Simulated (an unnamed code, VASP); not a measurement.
**YbB6: VASP beside the unnamed code**

Aim: how closely do two programs agree when they are given the same cell, functional and k mesh?

Calculated with the unnamed code; plane waves, with VASP 6.6.1 beside it; band structure at PBEsol, band structure at r2SCAN and band structure at PBEsol, spin-orbit coupling.

## 1. Starting point

Symmetry: Pm-3m, No. 221, cubic system. The conventional cell has a = 4.128 Å, b = 4.128 Å, c = 4.128 Å, α = 90.00°, β = 90.00°, γ = 90.00°. Yb has 24 B at 3.04 Å nearest. Nearest to B lie 6 B at 1.66 to 2.47 Å and 4 Yb at 3.04 Å. Farther neighbours are not listed.

As a file:

```cif
data_structure
_symmetry_space_group_name_H-M 'Pm-3m'
_symmetry_Int_Tables_number 221
_cell_length_a 4.1284
_cell_length_b 4.1284
_cell_length_c 4.1284
_cell_angle_alpha 90.000
_cell_angle_beta 90.000
_cell_angle_gamma 90.000
_cell_volume 70.36
loop_
_atom_site_label
_atom_site_type_symbol
_atom_site_symmetry_multiplicity
_atom_site_Wyckoff_symbol
_atom_site_fract_x
_atom_site_fract_y
_atom_site_fract_z
_atom_site_occupancy
Yb1 Yb 1 a 0.00000 0.00000 0.00000 1
B1 B 6 f 0.79856 0.50000 0.50000 1
```

## 2. The unnamed code: band structure, PBEsol

The unnamed code runs on its default PAW (the set named soft_2) files.

Levels along a path test the potential and the projectors away from the mesh points.

File input.yaml:

```yaml
crystal:
  lattice:
    - [4.128371, 0.0, 0.0]
    - [0.0, 4.128371, 0.0]
    - [0.0, 0.0, 4.128371]
  atoms:
    - { symbol: Yb, position: [0.0, 0.0, 0.0], spin: 1.0 }
    - { symbol: B, position: [0.798555, 0.5, 0.5] }
    - { symbol: B, position: [0.201445, 0.5, 0.5] }
    - { symbol: B, position: [0.5, 0.5, 0.798555] }
    - { symbol: B, position: [0.5, 0.5, 0.201445] }
    - { symbol: B, position: [0.5, 0.201445, 0.5] }
    - { symbol: B, position: [0.5, 0.798555, 0.5] }
hamiltonian:
  xc: pbesol
  pseudopotentials: { kind: paw }
magnetization:
  spin_polarized: true
kpoints:
  mp_grid: { grid: [4, 4, 4] }
  band_path:
    path:
      - [0.0, 0.0, 0.0]
      - [0.0, 0.09091, 0.0]
      - [0.0, 0.18182, 0.0]
      - [0.0, 0.31818, 0.0]
      - [0.0, 0.40909, 0.0]
      - [0.0, 0.5, 0.0]
      - [0.09091, 0.5, 0.0]
      - [0.22727, 0.5, 0.0]
      - [0.31818, 0.5, 0.0]
      - [0.45455, 0.5, 0.0]
      - [0.5, 0.5, 0.0]
      - [0.40909, 0.40909, 0.0]
      - [0.27273, 0.27273, 0.0]
      - [0.18182, 0.18182, 0.0]
      - [0.04545, 0.04545, 0.0]
      - [0.0, 0.0, 0.0]
      - [0.13636, 0.13636, 0.13636]
      - [0.22727, 0.22727, 0.22727]
      - [0.36364, 0.36364, 0.36364]
      - [0.45455, 0.45455, 0.45455]
      - [0.5, 0.5, 0.5]
      - [0.36364, 0.5, 0.36364]
      - [0.27273, 0.5, 0.27273]
      - [0.13636, 0.5, 0.13636]
      - [0.04545, 0.5, 0.04545]
      - [0.5, 0.5, 0.04545]
      - [0.5, 0.5, 0.13636]
      - [0.5, 0.5, 0.27273]
      - [0.5, 0.5, 0.36364]
      - [0.5, 0.5, 0.5]
    npoints: 1
scf:
  occupations: { method: gaussian, width: 0.02 }
  n_extra_bands: 11
output:
  forces: true
  stress: true
  eigenvalues: true
```

Launch:

```bash
$ dft run input.yaml --threads 4 --pin off --max-ram 9216MiB --backend cpu --events-out ev --progress --plain --runs-dir out
```

Numbers of over 12 decimals in the logs are rounded to 6 here.

The program printed:

```text
Warning: where an SCF of this run starts from atoms to list the orders of its open shells, Yb (site 0, from 0) starts with 0.44 μB on its 4f shell and 0.44 μB on its 5d shell, in the place of the 1.00 μB that the deck gives it: its open shells can hold no more by Hund's first rule. To start from spheres of the given moment, type scf.initial_density.shell_occupations: []
scf.n_extra_bands = 11 over 21 filled bands (N_el = 42.0): the run solves 32 bands
Engine: dft, aarch64-unknown-linux-gnu
Pseudopotentials: kind: paw
Pseudopotential: Yb, paw, valence charge 24, recommended cutoff 420 eV (normal), Yb.paw
Pseudopotential: B, paw, valence charge 3, recommended cutoff 420 eV (normal), B.paw
Functional definition: PBEsol
  exchange = pbesol_x
  correlation = pbesol_c
Crystal: 7 atoms, lattice volume = 70.362 Å³
Basis set: ecut = 420 eV, 1357 PW (Γ), exchange–correlation on 60×60×60 points (8 copies of the dense FFT grid, shifted against one another)
Bands: 32, of which v1, the nominal top of the filled ones, is band 21 counted from 1 (20 counted from 0)
Symmetry: 48 space group operations
Space group: Pm-3m (ITA 221), of the structure as read, at distance tolerance 4.1e-5 Å
Magnetic group: BNS 221.92 (UNI 1594), of the structure as read, at distance tolerance 4.1e-5 Å
k-points: 10 of 64
Non-local potential: Yb, projectors of the file, l = 0: 3, l = 1: 2, l = 2: 2, l = 3: 3
Non-local potential: B, projectors of the file, l = 0: 2, l = 1: 2, l = 2: 1
PAW form: soft (Blöchl's): semilocal exchange-correlation on the pseudo side does not see the compensation charge
PAW frozen core: Yb, regenerated for the run's functional, and the local potential with it (the file was generated under x = pbe(κ = 0.804, μ = 0.219515), c = pbe(β = 0.066725))
PAW frozen core: B, regenerated for the run's functional, and the local potential with it (the file was generated under x = pbe(κ = 0.804, μ = 0.219515), c = pbe(β = 0.066725))
PAW one-centre angular grid: Yb, 590 points (default); XC on 64 Gauss nodes
PAW one-centre angular grid: B, 110 points (default); XC on 64 Gauss nodes
Initial density: superposition of atomic densities (chi_scale 0.1, normalization cell)
Starting moments: Σ|m| = 1 μB on 1 of 7 sites
Initial wavefunctions: pseudopotential atomic-orbital guess
Functional: x = pbesol(κ = 0.804, μ = 0.123457), c = pbesol(β = 0.046)
SCF iter   1: F=—  HF=-14600.998979 eV  |F-HF|=—  |Δ(HF+E_count)|=         —  Δρ=6.13e-2 (↑6.13e-2 ↓4.57e-2)  dr2=1.68e1  dr2_m=2.72e-1  M=0.094 μB ∫|m|=0.146 μB  β_m=0.30  ethr=3.10e-3  ⟨swp⟩=6.2  Hψ=2885  notcnv=0  defer=3
Mixer restart at iter 1: flushing history
preconditioner: auto → Resta (q_TF=auto, 2.503 Å⁻¹)  ε∞=6.0  [insulator: Δε(μ)=0.031 eV  Ē_g=12.526 eV  σ=0.020 eV  W_gap=0.73  n_scr=18 (ndim 8)  ℏωp=28.0 eV  f_vac=0.000  D(μ)=7.29/eV (n_scr^D=92)  ε∞_Penn≈6.0]
spin=Collinear: Resta preconditioning applied to the charge; magnetization (m = ρ↑ − ρ↓) channel mixes plain (no charge-response kernel on spin).
SCF iter   2: F=—  HF=-14598.182661 eV  |F-HF|=—  |Δ(HF+E_count)|=    2.82e0  Δρ=3.88e-2 (↑3.88e-2 ↓3.45e-2)  dr2=8.20e0  dr2_m=1.38e-1  M=0.094 μB ∫|m|=0.134 μB  β_m=0.57  ethr=3.10e-3  ⟨swp⟩=3.8  Hψ=1433  notcnv=0  defer=90
SCF iter   3: F=—  HF=-14596.539355 eV  |F-HF|=—  |Δ(HF+E_count)|=    1.64e0  Δρ=3.36e-2 (↑3.36e-2 ↓1.81e-2)  dr2=1.93e0  dr2_m=4.25e-2  M=0.000 μB ∫|m|=0.015 μB  β_m=0.43  ethr=3.10e-3  ⟨swp⟩=3.8  Hψ=1676  notcnv=0  defer=86
SCF iter   4: F=—  HF=-14595.078119 eV  |F-HF|=—  |Δ(HF+E_count)|=    1.46e0  Δρ=1.00e-2 (↑4.94e-3 ↓1.00e-2)  dr2=1.07e-1  dr2_m=9.80e-3  M=0.000 μB ∫|m|=0.010 μB  β_m=0.72  ethr=3.10e-3  ⟨swp⟩=3.4  Hψ=1521  notcnv=0  defer=82
SCF iter   5: F=—  HF=-14595.221381 eV  |F-HF|=—  |Δ(HF+E_count)|=   1.43e-1  Δρ=3.64e-3 (↑3.64e-3 ↓3.45e-3)  dr2=4.53e-2  dr2_m=1.99e-5  M=-0.000 μB ∫|m|=0.002 μB  β_m=0.77  ethr=2.56e-4  ⟨swp⟩=3.3  Hψ=1384  notcnv=0  defer=78
SCF iter   6: F=—  HF=-14595.255808 eV  |F-HF|=—  |Δ(HF+E_count)|=   3.44e-2  Δρ=3.10e-3 (↑3.10e-3 ↓1.51e-3)  dr2=1.58e-2  dr2_m=4.53e-4  M=-0.000 μB ∫|m|=0.002 μB  β_m=0.88  ethr=1.08e-4  ⟨swp⟩=2.1  Hψ=1343  notcnv=0  defer=78
SCF iter   7: F=—  HF=-14595.273207 eV  |F-HF|=—  |Δ(HF+E_count)|=   1.74e-2  Δρ=1.14e-3 (↑4.81e-4 ↓1.14e-3)  dr2=2.29e-3  dr2_m=8.30e-5  M=0.000 μB ∫|m|=0.002 μB  β_m=0.94  ethr=3.77e-5  ⟨swp⟩=3.1  Hψ=1332  notcnv=0  defer=78
SCF iter   8: F=—  HF=-14595.274726 eV  |F-HF|=—  |Δ(HF+E_count)|=   1.52e-3  Δρ=2.06e-4 (↑2.06e-4 ↓2.05e-4)  dr2=3.47e-4  dr2_m=1.10e-6  M=0.000 μB ∫|m|=0.000 μB  β_m=0.97  ethr=5.45e-6  ⟨swp⟩=2.5  Hψ=1391  notcnv=0  defer=78
SCF iter   9: F=—  HF=-14595.274630 eV  |F-HF|=—  |Δ(HF+E_count)|=   9.61e-5  Δρ=7.56e-5 (↑7.51e-5 ↓7.56e-5)  dr2=1.36e-5  dr2_m=6.62e-9  M=0.000 μB ∫|m|=0.000 μB  β_m=0.98  ethr=8.26e-7  ⟨swp⟩=2.2  Hψ=883  notcnv=0  defer=78
SCF iter  10: F=—  HF=-14595.274672 eV  |F-HF|=—  |Δ(HF+E_count)|=   4.17e-5  Δρ=2.15e-5 (↑2.01e-5 ↓2.15e-5)  dr2=1.20e-6  dr2_m=6.26e-10  M=0.000 μB ∫|m|=0.000 μB  β_m=0.99  ethr=3.23e-8  ⟨swp⟩=2.2  Hψ=1069  notcnv=0  defer=78
SCF iter  11: F=—  HF=-14595.274673 eV  |F-HF|=—  |Δ(HF+E_count)|=   1.50e-6  Δρ=1.47e-6 (↑1.47e-6 ↓1.29e-6)  dr2=4.75e-9  dr2_m=3.98e-11  M=0.000 μB ∫|m|=0.000 μB  β_m=0.99  ethr=2.85e-9  ⟨swp⟩=2.2  Hψ=1086  notcnv=0  defer=78
SCF iter  12: F=-14595.274673 eV  HF=-14595.274673 eV  |F-HF|=2.19e-9  |Δ(HF+E_count)|=   2.64e-9  Δρ=1.29e-6 (↑1.29e-6 ↓1.00e-6)  dr2=3.90e-9  dr2_m=1.46e-11  M=0.000 μB ∫|m|=0.000 μB  ethr=1.13e-11  ⟨swp⟩=9.6  Hψ=3568  notcnv=0
SCF 1 converged in 12 iterations: F = -14595.274673 eV  dr2 = 3.90e-9
  greatest PAW one-centre occupation: 0.996 electrons in one spin orbital (limit 2), on the Yb atom at site 0 (counted from 0), in its partial waves of l = 0
WARN: the starting moments were not kept: the SCF closed with an absolute magnetisation of 1.0e-6 μB, where they sum to 1 μB in size (1 site). That is at most 0.1 of that sum. Measured as dr2_m measures the in/out step, that magnetisation stands 7.6e-13 eV from none, at or under the dr2_threshold of 1.0e-7 eV: it is no larger than a step whose dr2_m would equal this threshold. The system may hold no moment; this SCF  [...]
NSCF: frozen V_eff on 30 k-points
SCF converged after 12 iterations
Magnetization: 0.0000 μB (21.0000 up, 21.0000 down)
Absolute magnetization: 0.0000 μB (∫|ρ↑−ρ↓|, with the PAW one-centre terms)
Spin contamination: 0.0000 ħ² per cell (⟨S²⟩ above its minimum at these occupations)
Per-site moments (μB) at R_I (Å): [(-4.127251427368213e-7, 1.252082), (2.273283116273819e-8, 0.686103), (2.2732831162738175e-8, 0.686103), (2.2732831157874194e-8, 0.686103), (2.273283115254445e-8, 0.686103), (2.2732831220888794e-8, 0.686103), (2.273283122088881e-8, 0.686103)]
Free energy (F): -14595.274673 eV
Harris-Foulkes:  -14595.274673 eV  (|F-HF|=2.19e-9)
Internal energy: -14595.274673 eV  (E = F + TS)
E sigma→0 (E₀):  -14595.274673 eV
Fermi energy:    11.211930 eV
--- Per-component energies (eV) ---
  E_band       = 98.305922
  E_kinetic    = 655.053343
  E_local      = -6506.527135  (includes V_loc(G=0)·N_el)
  E_nonlocal   = 623.518655
  E_hartree    = 2830.608602
  E_xc         = -356.782225
  E_vxc        = -434.909771  (∫ρ·V_xc dr)
  E_paw        = -7689.217431  (= ΣΔE_a)
  E_vpaw       = 99.960043  (= ΣTr[D̂ρ^β])
  E_aug_tail   = -0.000014  (compensation charges beyond the density's cutoff)
  E_ewald      = -4153.145929
  E_core_change = 1.217460  (= ΣΔE_core)
  E_smearing   = -0.000000  (= −TS)
  E_closure    = 0.000000  (closes the sum)
  Σ components = -14595.274673   (vs F -14595.274673, Δ=0.00e0)
--- Forces (eV/Å), atoms counted from 1 ---
  atom   1  Yb    -0.00000000    -0.00000000     0.00000000
  atom   2  B      0.22324544    -0.00000000     0.00000000
  atom   3  B     -0.22324544     0.00000000     0.00000000
  atom   4  B     -0.00000000     0.00000000     0.22324544
  atom   5  B     -0.00000000     0.00000000    -0.22324544
  atom   6  B     -0.00000000    -0.22324544     0.00000000
  atom   7  B      0.00000000     0.22324544     0.00000000
  max |Σ_I F_I| component: 1.67e-16 eV/Å
--- Stress (GPa, compression-positive) ---
       -3.358394      -0.000000       0.000000
       -0.000000      -3.358394      -0.000000
        0.000000       0.000000      -3.358394
  P = ⅓ Tr σ = -3.3584 GPa (-33.584 kbar)
--- Band table (eV; the first three rows and the last of 20) ---
  k-point 0 ↑: bands = [... 17 lower, 10.9366, 10.9958, 10.9958, 10.9958, 13.5865, 13.5865, 13.5865, 14.3104, ... 7 higher]
  k-point 1 ↑: bands = [... 17 lower, 10.9653, 11.0361, 11.0361, 11.0983, 11.5334, 14.3583, 14.3583, 14.5032, ... 7 higher]
  k-point 2 ↑: bands = [... 17 lower, 10.9661, 11.0146, 11.0489, 11.0489, 11.3244, 13.9967, 14.0471, 14.0471, ... 7 higher]
  k-point 9 ↓: bands = [... 17 lower, 10.9460, 10.9506, 10.9506, 10.9506, 13.9746, 16.4022, 16.9580, 16.9580, ... 7 higher]
```

It took 2.7 s on 4 threads of Arm Neoverse V1, shared host; peak memory 0.37 GiB; 9.2 s of CPU time.

Reading the cycles: dr2 is the Hartree energy of the density residual (eV), the measure of convergence; HF is the Harris–Foulkes estimate of the energy, which meets the free energy F at convergence.

(Part 1 of 3 ends here.)

[Lines on the potential files, build, host, timing and source positions are cut from VASP's logs without a mark.]

[Logs are printed without paths, hosts, clocks, repeated set-up lines and the standing remarks that a program may print on its own settings, such as how far it seeks lower states.]

[Hosts, paths, dates, database ids (printed as entryN), source tags and the programs' standing remarks are cut or masked in the printed files.]
